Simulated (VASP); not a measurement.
# NiS (P6_3/mmc) in VASP: a series of runs, part 2 of 2

VASP 6.6.1. Earlier steps stand in the parts before.

### Step 4. Single point, PBEsol (volume scaled by 0.97, then relaxed in part)

Input file INCAR:

```
  PREC = Accurate
  ENCUT = 520
  EDIFF = 1E-6
  ISMEAR = 0
  SIGMA = 0.1
  LREAL = F
  LASPH = T
  NELM = 60
  ALGO = Normal
  ISIF = 2
  LWAVE = F
  LCHARG = T
  GGA = PS
  LELF = T
  LVHAR = T
  NBANDS = 24
```

Input file KPOINTS:

```
Automatic mesh
0
Gamma
  12 12 8
```

Input file POSCAR:

```
NiS
1.0
    3.3710400203      0.0000000000      0.0000000000
   -1.6855200101      2.9194062947      0.0000000000
    0.0000000000      0.0000000000      5.0223118703
Ni S
2 2
Direct
    0.0000000000      0.0000000000      0.0000000000
    0.0000000000      0.0000000000      0.5000000000
    0.3333333333      0.6666666667      0.2500000000
    0.6666666667      0.3333333333      0.7500000000
```

Potentials or basis: VASP PAW PBE potentials, release 64 (Ni, S).

Launch:

```sh
$ cat potpaw_PBE.64/Ni/POTCAR potpaw_PBE.64/S/POTCAR > POTCAR
$ mpirun -np 1 vasp_std > vasp.out
```

OUTCAR:

```text
PREC = Accurate
   ENCUT = 520
   EDIFF = 1E-6
   ISMEAR = 0
   LREAL = F
   LASPH = T
   NELM = 60
   ISIF = 2
   GGA = PS

 ion  position               nearest neighbor table
   1  0.000  0.000  0.000-   3 2.32   4 2.32   3 2.32   4 2.32   4 2.32   3 2.32   2 2.51   2 2.51

   2  0.000  0.000  0.500-   3 2.32   4 2.32   3 2.32   4 2.32   4 2.32   3 2.32   1 2.51   1 2.51

   3  0.333  0.667  0.250-   1 2.32   2 2.32   1 2.32   2 2.32   1 2.32   2 2.32
[... 846 lines left out ...]
     24      19.5113      0.00000

 [... further k-points ...]
[... 5 lines left out ...]
  --------------------------------------------------------------------------------------
  -------------------------------------------------------------------------------------
  Total        1.7078330      1.7078330      1.7235197      0.0000000      0.0000000     -0.0000000
  in kB       55.3597164     55.3597164     55.8682053      0.0000000      0.0000000     -0.0000000
  external PRESSURE =      55.5292127 kB  Pullay stress =       0.0000000 kB

 VOLUME and BASIS-vectors are now :
 -----------------------------------------------------------------------------
  energy-cutoff  :      520.00
  volume of cell :       49.43
      direct lattice vectors                 reciprocal lattice vectors
     3.371040020  0.000000000  0.000000000     0.296644357  0.171267699  0.000000000
    -1.685520010  2.919406295  0.000000000     0.000000000  0.342535399  0.000000000
     0.000000000  0.000000000  5.022311870     0.000000000  0.000000000  0.199111490

 POSITION                                       TOTAL-FORCE (eV/Angst)
 -----------------------------------------------------------------------------------
      0.00000      0.00000      0.00000         0.000000      0.000000      0.000000
      0.00000      0.00000      2.51116         0.000000      0.000000      0.000000
     -0.00000      1.94627      1.25558         0.000000      0.000000     -0.000000
      1.68552      0.97314      3.76673        -0.000000     -0.000000      0.000000
 -----------------------------------------------------------------------------------
    total drift:                               -0.000000     -0.000000     -0.000000

  FREE ENERGIE OF THE ION-ELECTRON SYSTEM (eV)
  ---------------------------------------------------
  free  energy   TOTEN  =       -22.5302300101 eV

  energy  without entropy=      -22.5173024164  energy(sigma->0) =      -22.52376621
```

OSZICAR:

```text
N       E                     dE             d eps       ncg     rms          rms(c)
DAV:   1     0.213654692029E+03    0.21365E+03   -0.14243E+04  4592   0.158E+03
DAV:   2    -0.640387042513E+01   -0.22006E+03   -0.20468E+03  4800   0.324E+02
DAV:   3    -0.242754460458E+02   -0.17872E+02   -0.17097E+02  5712   0.103E+02
DAV:   4    -0.248062467616E+02   -0.53080E+00   -0.52943E+00  5360   0.177E+01
DAV:   5    -0.248254941929E+02   -0.19247E-01   -0.19242E-01  6216   0.340E+00    0.229E+01
DAV:   6    -0.264628326832E+02   -0.16373E+01   -0.26780E+01  5384   0.999E+01    0.227E+01
DAV:   7    -0.225040072570E+02    0.39588E+01   -0.10266E+01  5296   0.774E+01    0.804E+00
DAV:   8    -0.225585414195E+02   -0.54534E-01   -0.10220E+00  5104   0.562E+00    0.188E+00
DAV:   9    -0.225310376007E+02    0.27504E-01   -0.37034E-02  6616   0.383E+00    0.547E-01
DAV:  10    -0.225302339384E+02    0.80366E-03   -0.13264E-02  6496   0.771E-01    0.209E-01
DAV:  11    -0.225302571260E+02   -0.23188E-04   -0.59736E-04  7280   0.242E-01    0.132E-01
DAV:  12    -0.225302466620E+02    0.10464E-04   -0.50595E-05  5400   0.616E-02    0.736E-02
DAV:  13    -0.225302303539E+02    0.16308E-04   -0.18093E-05  7120   0.573E-02    0.323E-02
DAV:  14    -0.225302300101E+02    0.34382E-06   -0.56146E-06  5280   0.144E-02
   1 F= -.22530230E+02 E0= -.22523766E+02  d E =-.129276E-01
```

stdout:

```text
POSCAR found type information on POSCAR NiS
 POSCAR found :  2 types and       4 ions
 scaLAPACK will be used
 -----------------------------------------------------------------------------
|                                                                             |
|                                                                             |
|     You enforced a specific xc type in the INCAR file but a different       |
|     I HOPE YOU KNOW WHAT YOU ARE DOING!                                     |
|                                                                             |
 -----------------------------------------------------------------------------

 LDA part: xc-table for (Slater+PW92), standard interpolation
 POSCAR, INCAR and KPOINTS ok, starting setup
 FFT: planning ... GRIDC
 FFT: planning ... GRID_SOFT
 FFT: planning ... GRID
 WAVECAR not read
 entering main loop
```

It took 2.4 min on 1 thread of Intel Xeon Platinum 8488C (Sapphire Rapids), shared host; peak memory 0.23 GiB.

Results:

| Item | Value |
| --- | --- |
| Free energy | -22.5302 eV |
| Pressure | 5.6 GPa |
| Band gap on the k mesh | zero (band 16 reaches 10.52 eV, above the bottom of band 17 at 9.61 eV) |

Caveat: the PAW data sets were made with another functional, which shifts forces and pressure a little; the run has no spin polarisation. Spin polarisation is off, so any magnetic state and its effect on volume and gap are missing.

### Step 5. The runs side by side

```csv
cell,gap on the mesh (eV),pressure (GPa)
"a = 3.300, b = 3.300, c = 4.917 Å, angles 90.0, 90.0, 120.0°, 4 atoms",none,19.1
"a = 3.336, b = 3.336, c = 4.970 Å, angles 90.0, 90.0, 120.0°, 4 atoms",none,11.8
"a = 3.371, b = 3.371, c = 5.022 Å, angles 90.0, 90.0, 120.0°, 4 atoms",none,5.6
```

Alike in all rows: task single point; level PBEsol; potentials or basis VASP PAW PBE potentials, release 64 (Ni, S); no spin polarisation; k mesh 12 × 12 × 8; cutoff (eV) 520; smearing gaussian 0.1 eV.

Caveats: the PAW data sets were made with another functional, which shifts forces and pressure a little; the run has no spin polarisation.

Total energies depend on the potentials used, so only differences within one code and one set of settings carry meaning.
